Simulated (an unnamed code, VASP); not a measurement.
## Cross-check of Nb8P8O39 (V_O1) between VASP and the unnamed code

Aim: how closely do two programs agree when they are given the same cell, functional and k mesh? The cell is taken from a series of runs on this material, whose earlier steps may have relaxed, scaled, displaced or heated it; both programs get it as it stands.

Main program and level: unnamed code; plane waves, with VASP 6.6.1 beside it; PBEsol.

**1. The starting structure**

The cell holds 55 atoms: 8 Nb, 8 P and 39 O. Cell: a = 9.119 Å, b = 9.119 Å, c = 8.150 Å, α = 90.0°, β = 90.0°, γ = 90.0°. It derives from NbPO5 (NbPO5 (P4/n)). Nearest the centre at fractional (0.403, 0.402, 0.358): P12 at 1.22 Å, Nb3 at 2.04 Å, O32 at 2.38 Å, O35 at 2.38 Å, O23 at 2.44 Å, O38 at 2.50 Å, O24 at 2.71 Å, O19 at 2.71 Å.

Coordinates:

```
Nb P O
1.0
     6.44823    6.44823    0.00000
    -6.44823    6.44823    0.00000
     0.00000    0.00000    8.14988
Nb P O
8 8 39
Direct
  0.25073 0.74461 0.11036
  0.74467 0.25073 0.11040
  0.24483 0.24475 0.37895
  0.74092 0.74082 0.39083
  0.24799 0.74828 0.61084
  0.74847 0.24782 0.61085
  0.25074 0.25057 0.88993
  0.74865 0.74848 0.89081
  0.99719 0.50131 0.24727
  0.50134 0.99707 0.24725
  0.99523 0.99524 0.25111
  0.47979 0.47976 0.27206
  0.99834 0.49849 0.74898
  0.49864 0.99815 0.74903
  0.99890 0.99874 0.75243
  0.49919 0.49899 0.74898
  0.25135 0.75964 0.39650
  0.75982 0.25075 0.39650
  0.26543 0.26530 0.10628
  0.75602 0.75541 0.10570
  0.89916 0.89903 0.35972
  0.09618 0.09646 0.36146
  0.59129 0.59145 0.36071
  0.10570 0.40765 0.34937
  0.59366 0.89982 0.36064
  0.40740 0.10528 0.34945
  0.89977 0.59336 0.36075
  0.08860 0.60306 0.13788
  0.60282 0.08885 0.13795
  0.40153 0.90121 0.14199
  0.90149 0.40126 0.14208
  0.39233 0.59011 0.15507
  0.90287 0.09894 0.14517
  0.09920 0.90298 0.14533
  0.59041 0.39257 0.15507
  0.25575 0.75613 0.89492
  0.75624 0.25531 0.89496
  0.27543 0.27528 0.58949
  0.75625 0.75575 0.60533
  0.40393 0.40304 0.86002
  0.90333 0.90272 0.86296
  0.09972 0.10004 0.85521
  0.59687 0.59726 0.85678
  0.09868 0.40116 0.85546
  0.59627 0.90123 0.85744
  0.40073 0.09793 0.85548
  0.90089 0.59556 0.85739
  0.09651 0.59702 0.64239
  0.59667 0.09689 0.64250
  0.40165 0.90225 0.64025
  0.90302 0.40086 0.64025
  0.40130 0.59559 0.64002
  0.90144 0.09628 0.64490
  0.09694 0.90173 0.64492
  0.59642 0.40175 0.63997
```

**2. VASP: single point, PBEsol**

A single point takes one fixed geometry, so differences don't come from the geometry; what else differs is listed under the comparison.

Lines of VASP's logs that name or quote its potential files are left out.

File INCAR:

```
PREC     = Accurate       # precision mode
ENCUT    = 520            # plane-wave cutoff, eV
EDIFF    = 1E-6           # SCF threshold, eV
ISMEAR   = -1             # smearing method
SIGMA    = 0.01           # smearing width, eV
LREAL    = Auto         
LASPH    = T              # aspherical terms in the spheres
NELM     = 60             # most SCF steps
ALGO     = Normal         # electronic algorithm
ISIF     = 2              # what is computed and relaxed
LWAVE    = F              # write WAVECAR
LCHARG   = F              # write CHGCAR
GGA      = PS             # functional
NBANDS   = 222            # bands
```

File POSCAR:

```
Nb8P8O39
1.0
    6.4482287300      6.4482287300      0.0000000000
   -6.4482287300      6.4482287300      0.0000000000
    0.0000000000      0.0000000000      8.1498823000
Nb P O
8 8 39
Direct
    0.2507252892      0.7446126021      0.1103585902
    0.7446700875      0.2507322041      0.1104000335
    0.2448252999      0.2447486867      0.3789494123
    0.7409244038      0.7408181199      0.3908311928
    0.2479858237      0.7482787388      0.6108408803
    0.7484707049      0.2478192512      0.6108519099
    0.2507382379      0.2505676613      0.8899303485
    0.7486465699      0.7484834562      0.8908095452
   -0.0028102426      0.5013069555      0.2472667595
    0.5013361961     -0.0029252092      0.2472515226
   -0.0047680527     -0.0047598879      0.2511121124
    0.4797907621      0.4797572999      0.2720553247
   -0.0016639860      0.4984852489      0.7489804378
    0.4986445396     -0.0018478579      0.7490262797
   -0.0010987641     -0.0012644914      0.7524260661
    0.4991917260      0.4989921624      0.7489755809
    0.2513492891      0.7596445069      0.3965029500
    0.7598215366      0.2507459610      0.3965028194
    0.2654287575      0.2653033691      0.1062839429
    0.7560206961      0.7554129124      0.1056987881
    0.8991640768      0.8990299591      0.3597225260
    0.0961821946      0.0964633032      0.3614586988
    0.5912921643      0.5914546246      0.3607144227
    0.1057023198      0.4076531111      0.3493685191
    0.5936581440      0.8998176252      0.3606358656
    0.4073962240      0.1052763448      0.3494475281
    0.8997673344      0.5933550397      0.3607460839
    0.0885999709      0.6030621059      0.1378790997
    0.6028154379      0.0888518279      0.1379478940
    0.4015317124      0.9012056094      0.1419888196
    0.9014906142      0.4012606497      0.1420783053
    0.3923265036      0.5901099994      0.1550678203
    0.9028705980      0.0989431256      0.1451704562
    0.0991997388      0.9029807955      0.1453275132
    0.5904085482      0.3925730127      0.1550738400
    0.2557496255      0.7561308519      0.8949219913
    0.7562377070      0.2553104251      0.8949613067
    0.2754329006      0.2752763088      0.5894916662
    0.7562492192      0.7557516466      0.6053292133
    0.4039299376      0.4030416434      0.8600220021
    0.9033307569      0.9027168375      0.8629621371
    0.0997231735      0.1000379758      0.8552145370
    0.5968681365      0.5972647570      0.8567805645
    0.0986786948      0.4011572984      0.8554574320
    0.5962709920      0.9012346867      0.8574434961
    0.4007330713      0.0979308698      0.8554769467
    0.9008939740      0.5955556208      0.8573917883
    0.0965106352      0.5970208146      0.6423881305
    0.5966659695      0.0968865711      0.6424992814
    0.4016483339      0.9022526403      0.6402528491
    0.9030202391      0.4008600487      0.6402533230
    0.4012956531      0.5955921116      0.6400212841
    0.9014430242      0.0962847264      0.6449017299
    0.0969445580      0.9017327554      0.6449219178
    0.5964181664      0.4017469688      0.6399718884
```

File KPOINTS:

```
Automatic mesh
0
Gamma
  1 1 1
```

Potentials, in the order of the species: Nb_sv, P and O (PBE family, release 64).

Run with:

```sh
$ mpirun -np 1 vasp_gam > vasp.out
```

Numbers of over 12 decimals in the logs are rounded to 6 here.

Output:

```text
[banner, memory and clock lines left out]
POSCAR found type information on POSCAR NbP O
[...]
|                                                                             |
|                                                                             |
|     You enforced a specific xc type in the INCAR file but a different       |
|     [... a line on the potential file left out ...]
|     I HOPE YOU KNOW WHAT YOU ARE DOING!                                     |
|                                                                             |

 LDA part: xc-table for (Slater+PW92), standard interpolation
 POSCAR, INCAR and KPOINTS ok, starting setup
[...]
entering main loop
N       E                     dE             d eps       ncg     rms          rms(c)
DAV:   1     0.519828938660E+04    0.51983E+04   -0.23641E+05   452   0.178E+03
DAV:   2     0.803067372522E+01   -0.51903E+04   -0.50438E+04   562   0.584E+02
DAV:   3    -0.528202434842E+03   -0.53623E+03   -0.53174E+03   648   0.203E+02
DAV:   4    -0.552811915020E+03   -0.24609E+02   -0.24540E+02   696   0.408E+01
[...]
DAV:  16    -0.472580432006E+03   -0.20431E-05   -0.62080E-06   472   0.720E-03    0.106E-02
DAV:  17    -0.472580433665E+03   -0.16590E-05   -0.21020E-06   352   0.468E-03    0.366E-03
DAV:  18    -0.472580434060E+03   -0.39474E-06   -0.69585E-07   288   0.316E-03
   1 F= -.47258043E+03 E0= -.47258043E+03  d E =0.000000E+00
```

OUTCAR, selected parts (step 2):

```text
 POSITION                                       TOTAL-FORCE (eV/Angst)
 -----------------------------------------------------------------------------------
     -3.18470      6.41817      0.89941         0.007812      0.002569      0.120092
      3.18502      6.41858      0.89975        -0.007513      0.002204      0.117659
      0.00049      3.15689      3.08839        -0.002248     -0.059927     -0.128509
      0.00069      9.55461      3.18523        -0.004398     -0.015953     -0.124759
     -3.22600      6.42414      4.97828        -0.006408     -0.001008      0.133113
      3.22832      6.42431      4.97837         0.003898     -0.000369      0.130983
      0.00110      3.23254      7.25283        -0.000782     -0.003354     -0.096905
      0.00105      9.65384      7.25999        -0.001625     -0.000169     -0.117863
      3.19757      9.66265      2.01519        -0.014838     -0.000847     -0.013002
     -3.19664      9.66210      2.01507         0.012901     -0.000130     -0.012937
     -0.00005     12.83502      2.04653         0.001514     -0.004680     -0.004612
      0.00022      6.18739      2.21722         0.002684     -0.002998      0.000149
      3.22315      9.65185      6.10410         0.000367      0.001651     -0.000364
     -3.22094      9.65169      6.10448         0.001470      0.002077      0.000403
[...]
-----------------------------------------------------------------------------------
    total drift:                               -0.005766     -0.008672      0.000697

  FREE ENERGIE OF THE ION-ELECTRON SYSTEM (eV)
  ---------------------------------------------------
  free  energy   TOTEN  =      -472.5804340600 eV

  energy  without entropy=     -472.5804340600  energy(sigma->0) =     -472.58043406
```

The run ends at a pressure of -0.56 GPa, with forces up to 0.14 eV/Å.

[end of part 1 of 2]

[Lines on the potential files, build, host, timing and source positions are cut from VASP's logs without a mark.]

[Logs are printed without paths, hosts, clocks, repeated set-up lines and the standing remarks that a program may print on its own settings, such as how far it seeks lower states.]

[Hosts, paths, dates, database ids (printed as entryN), source tags and the programs' standing remarks are cut or masked in the printed files.]

[VASP runs that did not converge can be left out without a line of their own.]
